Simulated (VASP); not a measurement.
# EuZn5 (P6/mmm) in VASP: single point with LDA+U

Aim: the single point of EuZn5 with LDA+U.

Everything below comes from runs of VASP 6.6.1. Logs are shortened: lines on timing, memory, paths and dates and some standing lists are left out, and cuts for length are marked.

## Step 1: The cell of the first run

The structure is hexagonal, space group P6/mmm (No. 191). Conventional cell: a = 5.454 Å, b = 5.454 Å, c = 4.285 Å, α = 90.00°, β = 90.00°, γ = 120.00°. Eu (site symmetry 6/mmm) has 18 Zn at 3.15 to 3.47 Å within 4.1 Å. Zn (site symmetry mmm) has 8 Zn at 2.66 to 2.73 Å and 4 Eu at 3.47 Å within 3.5 Å. Within 3.5 Å of Zn (site symmetry mmm) lie 8 Zn at 2.66 to 2.73 Å and 4 Eu at 3.47 Å. Zn (site symmetry -6m2) has 9 Zn at 2.66 to 3.15 Å and 3 Eu at 3.15 Å within 3.5 Å.

## Step 2: Single point, LDA+U, collinear spin, antiferromagnetic start

The input, INCAR:

```
SYSTEM = EuZn5
ALGO = Normal ; EDIFF = 1E-7
ENCUT = 520 ; GGA = CA
ISIF = 2 ; ISMEAR = -1
ISPIN = 2 ; KPAR = 4
LASPH = .True. ; LCHARG = .False.
LDAU = .True. ; LDAUJ = 0 0
LDAUL = 3 -1 ; LDAUPRINT = 1
LDAUTYPE = 2 ; LDAUU = 3.6 0
LMAXMIX = 6 ; LORBIT = 11
LREAL = .False. ; LWAVE = .False.
MAGMOM = 7 -7 0 0 0 0 0 0 0 0 0 0 ; NBANDS = 93
NELM = 150 ; PREC = Accurate
SIGMA = 0.05
```

The input, KPOINTS:

```
k-points
0
Gamma
  8 4 8
  0 0 0
```

The input, POSCAR:

```
EuZn5
1.0
    5.4540000000      0.0000000000      0.0000000000
   -5.4540000000      9.4466051044      0.0000000000
   -2.7270000000      4.7233025522      4.2850000000
Eu Zn
2 10
Direct
    0.0000000000      0.0000000000      0.0000000000
    0.0000000000      0.5000000000      0.0000000000
    0.5000000000      0.7500000000      0.5000000000
    0.5000000000      0.2500000000      0.5000000000
    0.5000000000      0.0000000000      0.5000000000
    0.5000000000      0.5000000000      0.5000000000
    0.0000000000      0.0000000000      0.5000000000
    0.0000000000      0.5000000000      0.5000000000
    0.3333333333      0.3333333334      0.0000000000
    0.3333333333      0.8333333333      0.0000000000
    0.6666666667      0.1666666666      0.0000000000
    0.6666666667      0.6666666666      0.0000000000
```

Potentials or basis: VASP PAW PBE potentials, release 64 (Eu, Zn).

Started as:

```
$ cat potpaw_PBE.64/Eu/POTCAR potpaw_PBE.64/Zn/POTCAR > POTCAR
$ mpirun -np 4 vasp_std > vasp.out
```

OUTCAR:

```text
SYSTEM = EuZn5
   EDIFF = 1E-7
   ENCUT = 520
   GGA = CA
   ISIF = 2
   ISMEAR = -1
   ISPIN = 2
   LASPH = .True.
   LORBIT = 11
   LREAL = .False.
   NELM = 150
   PREC = Accurate

 ion  position               nearest neighbor table
   1  0.000  0.000  0.000-  11 3.15  11 3.15  10 3.15  10 3.15  12 3.15   9 3.15
   2  0.000  0.500  0.000-   9 3.15  12 3.15  10 3.15  12 3.15   9 3.15  11 3.15
   3  0.500  0.750  0.500-   9 2.66  12 2.66  11 2.66  10 2.66   6 2.73   7 2.73   5 2.73   8 2.73

   4  0.500  0.250  0.500-  11 2.66   9 2.66  12 2.66  10 2.66   6 2.73   8 2.73   5 2.73   7 2.73

   5  0.500  0.000  0.500-  10 2.66  12 2.66   9 2.66  11 2.66   3 2.73   4 2.73   7 2.73   7 2.73
[... 7 lines left out ...]
   9  0.333  0.333  0.000-   4 2.66   3 2.66   7 2.66   8 2.66   5 2.66   6 2.66   2 3.15   2 3.15
                             1 3.15
  10  0.333  0.833  0.000-   6 2.66   8 2.66   5 2.66   7 2.66   4 2.66   3 2.66   2 3.15   1 3.15
                             1 3.15
  11  0.667  0.167  0.000-   3 2.66   4 2.66   7 2.66   8 2.66   6 2.66   5 2.66   1 3.15   1 3.15
                             2 3.15
  12  0.667  0.667  0.000-   4 2.66   3 2.66   8 2.66   7 2.66   5 2.66   6 2.66   2 3.15   2 3.15
                             1 3.15

  LATTYP: Found a body centered orthorhombic cell.
 ALAT       =     5.4540000000
 B/A-ratio  =     1.5713237990
 C/A-ratio  =     1.7320508076

  Lattice vectors:

 A1 = (  -2.7270000000,  -4.7233025522,   4.2850000000)
 A2 = (   2.7270000000,  -4.7233025522,  -4.2850000000)
 A3 = (   2.7270000000,   4.7233025522,   4.2850000000)

Analysis of symmetry for initial positions (statically):
=====================================================================
 Subroutine PRICEL returns following result:

  LATTYP: Found a hexagonal cell.
 ALAT       =     5.4540000000
 C/A-ratio  =     0.7856618995
[... 12 lines left out ...]
 Subroutine GETGRP returns: Found  8 space group operations
 (whereof  8 operations were pure point group operations)
 out of a pool of  8 trial point group operations.

The static configuration has the point symmetry D_2h.

Analysis of symmetry for dynamics (positions and initial velocities):
=====================================================================
 Subroutine PRICEL returns following result:

  LATTYP: Found a hexagonal cell.
 ALAT       =     5.4540000000
 C/A-ratio  =     0.7856618995
[... 12 lines left out ...]
 Subroutine GETGRP returns: Found  8 space group operations
 (whereof  8 operations were pure point group operations)
 out of a pool of  8 trial point group operations.

The dynamic configuration has the point symmetry D_2h.

Analysis of structural, dynamic, and magnetic symmetry:
=====================================================================
 Subroutine PRICEL returns following result:

  LATTYP: Found a hexagonal cell.
 ALAT       =     5.4540000000
 C/A-ratio  =     0.7856618995
[... 12 lines left out ...]
 Subroutine GETGRP returns: Found  8 space group operations
 (whereof  8 operations were pure point group operations)
[... 223 lines left out ...]
  o =  0.0009  v = -0.0000  0.0000  0.0000  0.0501  0.0000 -0.9987  0.0000  0.0000  0.0000  0.0000  0.0000  0.0000  0.0000  0.0000      0.0000  0.0000  0.0000  0.0000  0.0000  0.0000  0.0000  0.0000  0.0000  0.0000  0.0000  0.0000  0.0000  0.0000
  o =  0.0009  v = -0.0027 -0.0000  1.0000 -0.0000 -0.0000  0.0000  0.0000  0.0000  0.0000  0.0000  0.0000  0.0000  0.0000  0.0000      0.0000  0.0000  0.0000  0.0000  0.0000  0.0000  0.0000  0.0000  0.0000  0.0000  0.0000  0.0000  0.0000  0.0000
  o =  0.0009  v =  0.0000 -0.0000  0.0000  0.0000  0.9997  0.0000 -0.0227  0.0000  0.0000  0.0000  0.0000  0.0000  0.0000  0.0000      0.0000  0.0000  0.0000  0.0000  0.0000  0.0000  0.0000  0.0000  0.0000  0.0000  0.0000  0.0000  0.0000  0.0000
  o =  0.0012  v = -1.0000  0.0000 -0.0027 -0.0000  0.0000  0.0000 -0.0000  0.0000  0.0000  0.0000  0.0000  0.0000  0.0000  0.0000      0.0000  0.0000  0.0000  0.0000  0.0000  0.0000  0.0000  0.0000  0.0000  0.0000  0.0000  0.0000  0.0000  0.0000
  o =  0.0015  v =  0.0000 -0.0000  0.0000  0.0000 -0.0227 -0.0000 -0.9997  0.0000  0.0000  0.0000  0.0000  0.0000  0.0000  0.0000      0.0000  0.0000  0.0000  0.0000  0.0000  0.0000  0.0000  0.0000  0.0000  0.0000  0.0000  0.0000  0.0000  0.0000
  o =  0.9460  v =  0.0000  0.0000  0.0000  0.0000  0.0000  0.0000  0.0000  1.0000 -0.0000 -0.0033  0.0000 -0.0000  0.0000  0.0000      0.0000  0.0000  0.0000  0.0000  0.0000  0.0000  0.0000  0.0000  0.0000  0.0000  0.0000  0.0000  0.0000  0.0000
  o =  0.9583  v =  0.0000  0.0000  0.0000  0.0000  0.0000  0.0000  0.0000 -0.0000  0.0000  0.0000 -0.0090  0.0000  1.0000  0.0000      0.0000  0.0000  0.0000  0.0000  0.0000  0.0000  0.0000  0.0000  0.0000  0.0000  0.0000  0.0000  0.0000  0.0000
  o =  0.9584  v =  0.0000  0.0000  0.0000  0.0000  0.0000  0.0000  0.0000  0.0000  1.0000  0.0000  0.0000  0.0000 -0.0000  0.0000      0.0000  0.0000  0.0000  0.0000  0.0000  0.0000  0.0000  0.0000  0.0000  0.0000  0.0000  0.0000  0.0000  0.0000
  o =  0.9591  v =  0.0000  0.0000  0.0000  0.0000  0.0000  0.0000  0.0000 -0.0033  0.0000 -1.0000  0.0000 -0.0000  0.0000 -0.0000      0.0000  0.0000  0.0000  0.0000  0.0000  0.0000  0.0000  0.0000  0.0000  0.0000  0.0000  0.0000  0.0000  0.0000
  o =  0.9595  v =  0.0000  0.0000  0.0000  0.0000  0.0000  0.0000  0.0000  0.0000  0.0000  0.0000 -0.0000 -0.9728  0.0000 -0.2318      0.0000  0.0000  0.0000  0.0000  0.0000  0.0000  0.0000  0.0000  0.0000  0.0000  0.0000  0.0000  0.0000  0.0000
  o =  0.9637  v =  0.0000  0.0000  0.0000  0.0000  0.0000  0.0000  0.0000 -0.0000  0.0000 -0.0000  0.0000 -0.2318  0.0000  0.9728      0.0000  0.0000  0.0000  0.0000  0.0000  0.0000  0.0000  0.0000  0.0000  0.0000  0.0000  0.0000  0.0000  0.0000
  o =  0.9728  v =  0.0000  0.0000  0.0000  0.0000  0.0000  0.0000  0.0000  0.0000  0.0000 -0.0000 -1.0000  0.0000 -0.0090  0.0000      0.0000  0.0000  0.0000  0.0000  0.0000  0.0000  0.0000  0.0000  0.0000  0.0000  0.0000  0.0000  0.0000  0.0000

 number of electron     153.9999925 magnetization       0.0000000

 Free energy of the ion-electron system (eV)
  ---------------------------------------------------
  ext. energy  EPLUGINS =         0.00000000
  ---------------------------------------------------
  free energy    TOTEN  =       -43.42973665 eV

  energy without entropy =      -43.39294284  energy(sigma->0) =      -43.41133974

 E-fermi :   2.3268     XC(G=0): -11.2803

 val. band max:        2.3173621158   @ k =   0.2500  -0.0000  -0.0000
 cond. band min:       2.3536850040   @ k =   0.1250  -0.2500   0.2500
 fundamental gap:      0.0363228883
 Fermi energy:         2.3267958649

 spin component 1

 k-point     1 :       0.0000    0.0000    0.0000
  band No.  band energies     occupation
      1     -37.8595      1.00000
      2     -35.0377      1.00000
      3     -16.9572      1.00000
      4     -16.9481      1.00000
      5     -16.8535      1.00000
      6     -14.8946      1.00000
[... 4409 lines left out ...]
     88       6.1561      0.00000
     89       6.3675      0.00000

 [... further k-points ...]

 [bands above 89 left out]

------------------------ aborting loop because EDIFF is reached ----------------------------------------

  FORCE on cell =-STRESS in cart. coord.  units (eV):
  Direction    XX          YY          ZZ          XY          YZ          ZX
  --------------------------------------------------------------------------------------
  -------------------------------------------------------------------------------------
  Total       -8.6815758     -8.8489953    -10.2271707      0.0000000      0.0000000      0.0000000
  in kB      -63.0038988    -64.2188948    -74.2205837      0.0000000      0.0000000      0.0000000
  external PRESSURE =     -67.1477924 kB  Pullay stress =       0.0000000 kB

 VOLUME and BASIS-vectors are now :
 -----------------------------------------------------------------------------
  energy-cutoff  :      520.00
  volume of cell :      220.77
      direct lattice vectors                 reciprocal lattice vectors
     5.454000000  0.000000000  0.000000000     0.183351669  0.105858135  0.000000000
    -5.454000000  9.446605104  0.000000000     0.000000000  0.105858135 -0.116686114
    -2.727000000  4.723302552  4.285000000     0.000000000  0.000000000  0.233372229

 POSITION                                       TOTAL-FORCE (eV/Angst)
 -----------------------------------------------------------------------------------
      0.00000      0.00000      0.00000        -0.000000      0.000000      0.000000
     -2.72700      4.72330      0.00000        -0.000000      0.000000      0.000000
     -2.72700      9.44661      2.14250        -0.000000      0.000000      0.000000
      0.00000      4.72330      2.14250        -0.000000      0.000000      0.000000
      1.36350      2.36165      2.14250        -0.000000      0.000000      0.000000
     -1.36350      7.08495      2.14250        -0.000000      0.000000      0.000000
     -1.36350      2.36165      2.14250        -0.000000      0.000000      0.000000
     -4.09050      7.08495      2.14250        -0.000000      0.000000      0.000000
     -0.00000      3.14887      0.00000         0.000000      0.006795     -0.000000
     -2.72700      7.87217      0.00000         0.000000      0.006795      0.000000
      2.72700      1.57443      0.00000        -0.000000     -0.006795     -0.000000
      0.00000      6.29774      0.00000        -0.000000     -0.006795      0.000000
 -----------------------------------------------------------------------------------
    total drift:                               -0.000000      0.000000      0.000000

  FREE ENERGIE OF THE ION-ELECTRON SYSTEM (eV)
  ---------------------------------------------------
  free  energy   TOTEN  =       -43.4297366482 eV

  energy  without entropy=      -43.3929428378  energy(sigma->0) =      -43.41133974

 total charge

# of ion       s       p       d       f       tot
--------------------------------------------------
    1        2.032   5.695   0.330   6.717  14.774
    2        2.032   5.695   0.330   6.717  14.774
    3        0.621   0.461   9.715   0.000  10.797
    4        0.621   0.461   9.715   0.000  10.797
    5        0.621   0.461   9.715   0.000  10.797
    6        0.621   0.461   9.715   0.000  10.797
    7        0.621   0.461   9.715   0.000  10.797
    8        0.621   0.461   9.715   0.000  10.797
    9        0.644   0.445   9.720   0.000  10.809
   10        0.644   0.445   9.720   0.000  10.809
   11        0.644   0.445   9.720   0.000  10.809
   12        0.644   0.445   9.720   0.000  10.809
--------------------------------------------------
tot         10.366  15.938  97.827  13.434 137.563

 magnetization (x)

# of ion       s       p       d       f       tot
--------------------------------------------------
    1       -0.007  -0.086   0.067   6.704   6.679
    2        0.007   0.086  -0.067  -6.704  -6.679
    3        0.000   0.000   0.000   0.000   0.000
    4        0.000   0.000   0.000   0.000   0.000
    5        0.000   0.000   0.000   0.000   0.000
    6        0.000   0.000   0.000   0.000   0.000
    7        0.000   0.000   0.000   0.000   0.000
    8        0.000   0.000   0.000   0.000   0.000
    9        0.001  -0.006  -0.000   0.000  -0.005
   10       -0.001   0.006   0.000   0.000   0.005
   11       -0.001   0.006   0.000   0.000   0.005
   12        0.001  -0.006  -0.000   0.000  -0.005
--------------------------------------------------
tot          0.000   0.000   0.000   0.000   0.000
```

Wall time 33 min (4 MPI ranks of Intel Xeon 6975P-C (Granite Rapids), shared host); peak memory 1.5 GiB.

Results:

| Quantity | Value |
| --- | --- |
| Free energy | -43.4297 eV |
| Pressure | -6.7 GPa |
| Largest force | 0.007 eV/Å |
| Band gap on the k mesh | zero (filled and empty bands overlap) |
| Net moment | 0.00 μB per cell |
| Site moments | Eu +6.68, -6.68; Zn +0.00, -0.01, +0.01 (each value once) μB |
| Valence electrons inside the program's atomic spheres | Eu 14.77; Zn 10.80, 10.81 (each value once) |

Forces on the atoms (eV/Å):
```
Eu   0.000  0.000  0.000
Eu   0.000  0.000  0.000
Zn   0.000  0.000  0.000
Zn   0.000  0.000  0.000
Zn   0.000  0.000  0.000
Zn   0.000  0.000  0.000
Zn   0.000  0.000  0.000
Zn   0.000  0.000  0.000
Zn   0.000  0.007  0.000
Zn   0.000  0.007  0.000
Zn   0.000 -0.007  0.000
Zn   0.000 -0.007  0.000
```

Levels at points of the mesh, in eV from the Fermi level:
Spin up:
| k point | band 74 | band 75 | band 76 | band 77 | band 78 | band 79 | band 80 | band 81 |
| --- | --- | --- | --- | --- | --- | --- | --- | --- |
| (0.00, 0.00, 0.00) | -0.59 | -0.49 | -0.36 | -0.34 | -0.19 | 0.12 | 0.15 | 0.94 |
| (0.50, 0.00, 0.00) | -0.63 | -0.35 | -0.32 | -0.19 | 0.89 | 1.10 | 1.43 | 1.77 |
| (0.00, 0.50, 0.00) | -0.66 | -0.63 | -0.56 | -0.38 | 0.11 | 0.41 | 1.18 | 1.40 |
| (0.50, 0.50, 0.00) | -0.60 | -0.54 | 0.11 | 0.29 | 0.30 | 0.34 | 0.99 | 1.29 |
| (0.00, 0.00, 0.50) | -0.63 | -0.48 | -0.42 | -0.29 | 0.08 | 0.50 | 0.50 | 1.06 |
Spin down:
| k point | band 73 | band 74 | band 75 | band 76 | band 77 | band 78 | band 79 | band 80 | band 81 | band 82 |
| --- | --- | --- | --- | --- | --- | --- | --- | --- | --- | --- |
| (0.00, 0.00, 0.00) | -0.65 | -0.59 | -0.49 | -0.36 | -0.34 | -0.19 | 0.12 | 0.15 | 0.94 | 2.47 |
| (0.50, 0.00, 0.00) | -0.65 | -0.63 | -0.35 | -0.32 | -0.19 | 0.89 | 1.10 | 1.43 | 1.77 | 1.87 |
| (0.00, 0.50, 0.00) | -0.67 | -0.66 | -0.63 | -0.56 | -0.38 | 0.11 | 0.41 | 1.18 | 1.40 | 2.36 |
| (0.50, 0.50, 0.00) | -0.65 | -0.60 | -0.54 | 0.11 | 0.29 | 0.30 | 0.34 | 0.99 | 1.29 | 2.83 |
| (0.00, 0.00, 0.50) | -0.66 | -0.63 | -0.48 | -0.42 | -0.29 | 0.08 | 0.50 | 0.50 | 1.06 | 1.43 |

Eigenvalues of the final occupation matrices:
```csv
site,spin,trace,eigenvalues
site 1 f,1,6.72,0.95 0.96 0.96 0.96 0.96 0.96 0.97
site 1 f,2,0.01,0.00 0.00 0.00 0.00 0.00 0.00 0.00
site 2 f,1,0.01,0.00 0.00 0.00 0.00 0.00 0.00 0.00
site 2 f,2,6.72,0.95 0.96 0.96 0.96 0.96 0.96 0.97
```

Caveat: the cell stands under tension; the antiferromagnetic order is the one typed at the start, and another may lie lower; the PAW data sets were made with another functional, which shifts forces and pressure a little; spin-orbit coupling is left out, which moves the levels of the heavy elements. The state reached can hang on the start; a lower one may exist.

The gap in the log of VASP goes by the Fermi energy; the results here count the filled bands.